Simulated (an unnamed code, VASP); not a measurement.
# Cross-check of CuI between VASP and the unnamed code, part 3 of 3

Wanted: the spread between two codes on one cell, functional and k mesh. The cell is taken from a series of VASP runs on this material, whose earlier steps may have relaxed, scaled or displaced it; both programs get it as it stands.

VASP 6.6.1 and the unnamed code.

So far: The structure; the unnamed code: zone-centre phonons, LDA; VASP: zone-centre phonons, LDA; Comparison.

## (5) VASP: zone-centre phonons, r2SCAN

Level of this step: r2SCAN; plane waves and PAW (I, Cu) (VASP).

Second derivatives magnify differences that forces hide, and they need a tight electronic threshold. The cell compared in this pair holds 54.40 Å³, against 54.87 Å³ for the pair before.

Input file INCAR:

```
SYSTEM = CuI
PREC = Accurate
ENCUT = 450
EDIFF = 1E-08
NELM = 100
ISMEAR = 0
SIGMA = 0.03
LREAL = .FALSE.
ALGO = Normal
METAGGA = R2SCAN
LASPH = .TRUE.
NBANDS = 15
LORBIT = 11
LWAVE = .FALSE.
LCHARG = .FALSE.
KPAR = 4
IBRION = 6
NFREE = 2
POTIM = 0.015
NSW = 1
ISIF = 2
```

Input file POSCAR:

```
CuI
1.0
    0.0000000000      3.0074794208      3.0074794208
    3.0074794208      0.0000000000      3.0074794208
    3.0074794208      3.0074794208      0.0000000000
I Cu
1 1
Direct
    0.0000000000      0.0000000000      0.0000000000
    0.7500000000      0.7500000000      0.7500000000
```

Input file KPOINTS:

```
Automatic mesh
0
Gamma
10 10 10
0 0 0
```

The projector-augmented-wave data sets are I and Cu (PBE family, release 64).

Launch:

```
$ mpirun -np 4 vasp_std
```

Numbers of over 12 decimals in the logs are rounded to 6 here.

The log of the run:

```text
[banner, memory and clock lines left out]
running    4 mpi-ranks, on    1 nodes
[...]
|                                                                             |
|               ----> ADVICE to this user running VASP <----                  |
|                                                                             |
|     You enforced a specific xc type in the INCAR file but a different       |
|     [... a line on the potential file left out ...]
|     I HOPE YOU KNOW WHAT YOU ARE DOING!                                     |
|                                                                             |

 LDA part: xc-table for (None), standard interpolation
 POSCAR, INCAR and KPOINTS ok, starting setup
[...]
entering main loop
       N       E                     dE             d eps       ncg     rms          rms(c)
DAV:   1     0.593799381864E+02    0.59380E+02   -0.72195E+03  1410   0.117E+03
DAV:   2    -0.331699716397E+02   -0.92550E+02   -0.85139E+02  1480   0.234E+02
DAV:   3    -0.389426825207E+02   -0.57727E+01   -0.56900E+01  1823   0.640E+01
DAV:   4    -0.390867053089E+02   -0.14402E+00   -0.14395E+00  1725   0.959E+00
[...]
DAV:  18    -0.357934392719E+02    0.68873E-07   -0.35035E-09   950   0.918E-04    0.449E-04
DAV:  19    -0.357934391195E+02    0.15242E-06   -0.11898E-08  1132   0.174E-03    0.293E-04
DAV:  20    -0.357934391126E+02    0.69363E-08   -0.13922E-09   831   0.424E-04
   1 F= -.35793439E+02 E0= -.35793439E+02  d E =-.298620E-11
[... from here on, the cycles between the ionic steps are left out ...]
   2 F= -.35793132E+02 E0= -.35793132E+02  d E =-.279589E-11
   3 F= -.35793140E+02 E0= -.35793140E+02  d E =-.279493E-11
   4 F= -.35793074E+02 E0= -.35793074E+02  d E =-.273549E-11
   5 F= -.35793071E+02 E0= -.35793071E+02  d E =-.274899E-11
 Finite differences progress:
  Degree of freedom:   2/  2
  Displacement:        2/  2
  Total:               4/  4
```

Hardware: 4 MPI ranks of AMD EPYC 9R14 (Zen 4), shared host.

From OUTCAR (step 5):

```text
  Total       -0.0079479     -0.0026543     -0.0026543      0.0000000     -0.0538376      0.0000000
  in kB       -0.2340583     -0.0781680     -0.0781680      0.0000000     -1.5854702      0.0000000
  external PRESSURE =      -0.1301314 kB  Pullay stress =       0.0000000 kB

 POSITION                                       TOTAL-FORCE (eV/Angst)
 -----------------------------------------------------------------------------------
      0.00000      0.00000      0.00000        -0.044091     -0.000000     -0.000000
      4.49622      4.51122      4.51122         0.044091      0.000000      0.000000
 -----------------------------------------------------------------------------------
    total drift:                                0.007117      0.000006      0.000006

  FREE ENERGIE OF THE ION-ELECTRON SYSTEM (eV)
  ---------------------------------------------------
  free  energy   TOTEN  =       -35.7930706295 eV

  energy  without entropy=      -35.7930706295  energy(sigma->0) =      -35.79307063

[... 1 part as in an earlier step ...]

[... 2 further parts left out ...]
[key lines of the parts left out:]
E-fermi :   4.6458
```

## (6) the unnamed code: zone-centre phonons, r2SCAN

The same cell, functional, mesh and smearing now go to the unnamed code, which takes its cutoff from its data sets.

The cell is taken from a series of VASP runs on this material, whose earlier steps may have relaxed, scaled or displaced it; both programs get it as it stands.

Input file input.yaml:

```yaml
crystal:
  lattice:
    - [0.0, 3.0074794208, 3.0074794208]
    - [3.0074794208, 0.0, 3.0074794208]
    - [3.0074794208, 3.0074794208, 0.0]
  atoms:
    - { symbol: I, position: [0.0, 0.0, 0.0] }
    - { symbol: Cu, position: [0.75, 0.75, 0.75] }
hamiltonian:
  xc: r2scan
  pseudopotentials: { kind: paw }
kpoints:
  mp_grid: { grid: [10, 10, 10] }
scf:
  occupations: { method: gaussian, width: 0.03 }
phonons:
  method: dfpt
  qpoints: [[0, 0, 0]]
```

Launch:

```
$ dft run input.yaml --threads 4 --pin off --max-ram 9216MiB --backend cpu --events-out ev --progress --plain --runs-dir out
```

The log of the run:

```text
[...]
Crystal: 2 atoms, lattice volume = 54.405 Å³
Basis set: ecut = 500 eV, 1411 PW (Γ), exchange–correlation on 160×160×160 points (125 copies of the dense FFT grid, shifted against one another)
Bands: 22, of which v1, the nominal top of the filled ones, is band 18 counted from 1 (17 counted from 0)
Symmetry: 24 space group operations
k-points: 171 of 1000 (irreducible under 4 space group operations, time reversal used)
[...]
k-point 170: bands = [... 14 lower, 6.3675, 6.5170, 6.6758, 7.0451, 12.9418, 13.3788, 14.5759, 15.7440]
[...]
ASR residual: 1.070e-4 → 0.000e0 eV/Å²; symmetrization residual: 2.708e-5 eV/Å²
  ASR residual per site (eV/Å²): 1.07e-4 4.02e-5
  Γ frequencies (cm⁻¹): 0.00 0.00 0.00 131.36 131.36 131.36
  non-analytic LO–TO correction: not included (Born effective charges unavailable; polar crystals: no LO–TO splitting at Γ)
--- Phonons (arbitrary-q DFPT): 1 explicit q-point ---
[...]
[key lines of the parts left out:]
SCF converged after 9 iterations
Free energy (F): -14159.645838 eV
Fermi energy:    9.159516 eV
```

Elapsed: 69 s, on 4 threads of Arm Neoverse V1, shared host; peak memory 1.7 GiB; 4.5 min of CPU time.

## (7) Differences

What differs besides the data sets and the points named for the pairs above, as far as they apply: VASP keeps PBE cores, the unnamed code makes them for the functional; the cutoff is 500 eV in the unnamed code and 450 eV in VASP; VASP uses finite displacements, the unnamed code perturbation theory. Total energies have different zeros and are not compared.

Compared:

| quantity | unnamed code | VASP | difference |
| --- | --- | --- | --- |
| optical mode 1 to 3 (cm⁻¹) | 131.4 | 135.2 | -2.82 % |

Modes are paired by rising frequency and degeneracy, not by their patterns, so a pair may still set unlike modes beside each other.

## (8) Further runs

Further runs change the set-up of one program: the unnamed code's method, potentials or start, or VASP's data sets, cutoff or form of LDA. The table gives the unnamed code less VASP for each quantity, since a change that brings one quantity closer may part another.

```csv
run,optical mode 1 to 3 (%)
as above,-2.8
The unnamed code's all-electron LAPW method,-3.2
```

The further unnamed-code run took 100 s on 4 threads of Arm Neoverse V1, shared host.

## (9) Results

* r.m.s. difference of the optical zone-centre modes, each program's sorted by frequency (zone-centre phonons, LDA): 1.3 cm⁻¹
* difference in ε∞ xx (zone-centre phonons, LDA): +2.5 %
* r.m.s. difference of the optical zone-centre modes, each program's sorted by frequency (zone-centre phonons, r2SCAN): 3.8 cm⁻¹
* difference in optical mode 1 to 3 (zone-centre phonons, r2SCAN): -2.8 %

**Reading.** The r.m.s. difference of the optical zone-centre modes, each program's sorted by frequency is 1.3 cm⁻¹ (zone-centre phonons, LDA). Among the rows given in per cent, the largest difference of the zone-centre phonons, LDA pair is in ε∞ xx, +2.5 %; the dielectric tensor converges slowly with the mesh, which the unnamed code refines and VASP takes as typed. Among the rows given in per cent, the largest difference of the zone-centre phonons, r2SCAN pair is in optical mode 1 to 3, -2.8 %. For zone-centre phonons, r2SCAN, no further run moves any of the tabulated differences by more than a quarter of its size. Such differences can come from data sets, numerical settings and the points named under the comparisons, not from the functional's error against experiment.

[Lines on the potential files, build, host, timing and source positions are cut from VASP's logs without a mark.]

[Logs are printed without paths, hosts, clocks, repeated set-up lines and the standing remarks that a program may print on its own settings, such as how far it seeks lower states.]

[Hosts, paths, dates, database ids (printed as entryN), source tags and the programs' standing remarks are cut or masked in the printed files.]
